r2SCAN puts the out-of-plane A1g vibration of SnSe₂ at 187.1 cm⁻¹, against a measured 187, in a computed crystal whose layers stand 6.5 % too far apart. PBE+D3(BJ), whose cell volume is within 1 % of the crystallographic one, misses the in-plane Eg mode by 10 %.

**What was measured**

The two Raman lines come from "SnSe2 Field-Effect Transistor with High On/Off Ratio and Polarity-Switchable Photoconductivity" (2019, doi:10.1186/s11671-019-2850-0). The sample was a flake exfoliated from bulk crystals onto oxidised silicon.

| quantity, as the paper describes it | measured | unit | conditions | method | source |
| --- | --- | --- | --- | --- | --- |
| Raman mode: A1g, out-of-plane | 187 | cm⁻¹ | room temperature | Raman spectroscopy, 532 nm excitation | this paper |
| Raman mode: Eg, in-plane | 112 | cm⁻¹ | room temperature | Raman spectroscopy, 532 nm excitation | this paper |

The device flake was about 34 nm thick, some fifty layers, and the paper, citing earlier work, notes no clear dependence of the peak positions on thickness. A bulk model is therefore reasonable, with one caveat: as recalled, bulk crystals are often reported with Eg a few cm⁻¹ above 112, which would shrink every positive miss on that mode below, and with A1g slightly under 187, which would ease the negative misses on that one. The paper also finds both peaks in good agreement with other reports. It gives them as whole numbers, without uncertainty, resolution or calibration, so differences of a few tenths of a cm⁻¹ carry no meaning.

**Plan**

In A1g the selenium planes move along c, and in Eg they slide sideways, with tin at rest in both. Such modes need good Sn–Se force constants and a sound layer spacing. LDA usually binds layers too tightly, and PBE hardly binds them. D3(BJ) adds dispersion to PBE at almost no cost, and rev-vdW-DF2 builds it into the functional. r2SCAN should improve the bonds but lacks long-range dispersion; it and rev-vdW-DF2 are expected to be dearer per step.

Each level relaxed its own cell in VASP 6.6.1 and then displaced the atoms. This is the r2SCAN run:

Input file:

```
=== INCAR.step1 ===
ALGO = Normal
EDIFF = 1E-8
EDIFFG = -0.002
ENCUT = 600
IBRION = 2
ISIF = 3
ISMEAR = 0
KPAR = 2
LASPH = True
LCHARG = False
LMIXTAU = True
LREAL = False
LWAVE = False
METAGGA = R2SCAN
NELM = 80
NSW = 40
PREC = Accurate
SIGMA = 0.03
=== INCAR.step2 ===
ALGO = Normal
EDIFF = 1E-8
ENCUT = 600
IBRION = 6
ISIF = 2
ISMEAR = 0
KPAR = 2
LASPH = True
LCHARG = False
LMIXTAU = True
LREAL = False
LWAVE = False
METAGGA = R2SCAN
NELM = 80
NFREE = 2
NSW = 1
POTIM = 0.015
PREC = Accurate
SIGMA = 0.03
=== KPOINTS ===
k-points
0
Gamma
  9 9 5
=== POSCAR at the start ===
SnSe2
1.0
    3.8425214528      0.0000000000      0.0000000000
   -1.9212607264      3.3277211927      0.0000000000
    0.0000000000      0.0000000000      6.5365189161
  Sn              Se
     1     2
Direct
     0.0000000000000000    0.0000000000000000    0.0000000000000000
     0.3333333332999970    0.6666666667000030    0.2408219348309473
     0.6666666667000030    0.3333333332999970    0.7591780651690527
=== PAW datasets ===
Sn_d Se (PBE set)
[the cell comes from an earlier relaxation]
```

Run as:

```
cp INCAR.step1 INCAR
mpirun -np 2 vasp_std > vasp.out
cp CONTCAR POSCAR
cp INCAR.step2 INCAR
mpirun -np 2 vasp_std > vasp.out
```

Output ([...] marks what is left out):

```
--- OSZICAR ---
[last line of the first step]
   9 F= -.54641085E+02 E0= -.54641085E+02  d E =-.215955E-04
--- OUTCAR ---
 Subroutine INISYM returns: Found 12 space group operations
 Found     50 irreducible k-points:
   k-points           NKPTS =     50   k-points in BZ     NKDIM =     50   number of bands    NBANDS=     17
[...]
   1 f  =    7.521126 THz    47.256626 2PiTHz  250.877745 cm-1    31.104862 meV
   2 f  =    5.607895 THz    35.235446 2PiTHz  187.059256 cm-1    23.192381 meV
   3 f  =    4.358522 THz    27.385400 2PiTHz  145.384637 cm-1    18.025390 meV
   4 f  =    4.358522 THz    27.385400 2PiTHz  145.384637 cm-1    18.025390 meV
   5 f  =    3.495165 THz    21.960772 2PiTHz  116.586170 cm-1    14.454836 meV
   6 f  =    3.495165 THz    21.960772 2PiTHz  116.586170 cm-1    14.454836 meV
   7 f/i=    0.000314 THz     0.001971 2PiTHz    0.010465 cm-1     0.001298 meV
   8 f/i=    0.000314 THz     0.001971 2PiTHz    0.010465 cm-1     0.001298 meV
   9 f/i=    0.000554 THz     0.003478 2PiTHz    0.018463 cm-1     0.002289 meV
```

It took 61 min of wall time (2 h of CPU time) on 2 MPI ranks of AMD EPYC 7R13 (Zen 3), shared host; peak memory 0.67 GiB.

`ISIF = 3` in the first step frees cell and atoms, and the relaxation stopped after nine of the forty steps allowed, once the forces were small. The volume was still creeping down, from 27.86 to 27.78 Å³ per atom, so the soft c axis is only loosely settled. The cells, bonds and gaps quoted here come from the earlier relaxations; PBE's c also moved in its phonon run, from 6.933 to 6.979 Å. `IBRION = 6` in the second requests finite displacements. A1g is line 2 of the frequency list and Eg the degenerate pair in lines 5 and 6; the acoustic modes lie within 0.02 cm⁻¹ of zero. No linear-response results exist for r2SCAN and rev-vdW-DF2, so they lack LO modes, but these two Raman modes carry no dipole and need no such correction.

**Comparison**

| quantity | level | computed | measured | computed − measured | CPU time in min (processor) |
| --- | --- | --- | --- | --- | --- |
| A1g Raman mode, out-of-plane (cm⁻¹) | LDA | 181.3 | 187 | −5.7 (−3.1 %) | 8.8 (EPYC 9R14) |
|  | PBE+D3(BJ) | 181.1 |  | −5.9 (−3.2 %) | 6.7 (Xeon 6975P) |
|  | PBE | 175.9 |  | −11.1 (−5.9 %) | 48 (Xeon 8259CL) |
|  | r2SCAN | 187.1 |  | +0.1 (0.0 %) | 120 (EPYC 7R13) |
|  | rev-vdW-DF2 | 175.6 |  | −11.4 (−6.1 %) | 21 (EPYC 9R45) |
| Eg Raman mode, in-plane (cm⁻¹) | LDA | 127.4 | 112 | +15.4 (+13.8 %) | 8.8 (EPYC 9R14) |
|  | PBE+D3(BJ) | 123.4 |  | +11.4 (+10.2 %) | 6.7 (Xeon 6975P) |
|  | PBE | 105.7 |  | −6.3 (−5.7 %) | 48 (Xeon 8259CL) |
|  | r2SCAN | 116.6 |  | +4.6 (+4.1 %) | 120 (EPYC 7R13) |
|  | rev-vdW-DF2 | 119.7 |  | +7.7 (+6.9 %) | 21 (EPYC 9R45) |

The calculations are harmonic, static and without spin–orbit coupling, which should matter little for these modes. Room temperature typically lowers optical modes by 1 to 3 % (a recalled range), so a sound harmonic value should lie roughly 2 to 6 cm⁻¹ above the measured A1g and 1 to 3 above Eg. By that standard r2SCAN's A1g is slightly soft, and the other four levels are softer still.

PBE and rev-vdW-DF2 help to separate the causes. Their Sn–Se bonds are almost equal (2.747 and 2.746 Å), while their gaps between layers are 3.742 and 2.89 Å. Their A1g values differ by only 0.3 cm⁻¹, their Eg values by 14.0. Across all five levels, Eg falls steadily as the gap widens. The functionals differ in other ways too, but the pattern suggests that A1g depends mainly on the forces within a layer, and Eg strongly on the spacing between layers. Bond length alone does not set A1g: LDA has the shortest bonds (2.705 Å), yet its A1g lies 5.8 cm⁻¹ below that of r2SCAN.

That makes r2SCAN's good Eg suspect. Its c is 6.537 Å, against a median of 6.136 Å from four database structures; at the measured spacing its Eg would probably rise. r2SCAN phonons in the measured cell would test this. PBE, whose c is 13 % too long, already falls below the measured Eg, in line with the pattern.

rev-vdW-DF2, with c only 0.7 % short, still overshoots Eg by 7.7 cm⁻¹, more than the thermal allowance covers. Its nearly right c may hide a narrow gap: the cell and the 2.68 Å bond of the start structure imply roughly 3.1 Å, against 2.89 Å here. That reference is weak, though, since it puts selenium at about a quarter of c, possibly an idealised position, and even LDA gives a longer bond. Over-tight stacking may thus explain part of its excess, and part of the larger ones of PBE+D3(BJ) and LDA, whose c is 2.1 and 4.0 % short and whose gaps are narrower still. A shifted wavenumber scale cannot rescue these three, since they err in opposite directions for the two modes. How much of the excess the stacking accounts for is not settled by these runs.

**Verdict**

r2SCAN comes closest on A1g, apparently without much help from its swollen cell. It matches the room-temperature value itself, though, and so falls slightly short of where a harmonic value should lie, unless the somewhat lower A1g recalled for bulk crystals is the better target. Its Eg is also close, but at a spacing 6.5 % too wide, and the two dispersion-corrected levels, with c much nearer the measured one but gaps between layers that look too narrow, overshoot the flake's value for that mode by 7 to 10 %.
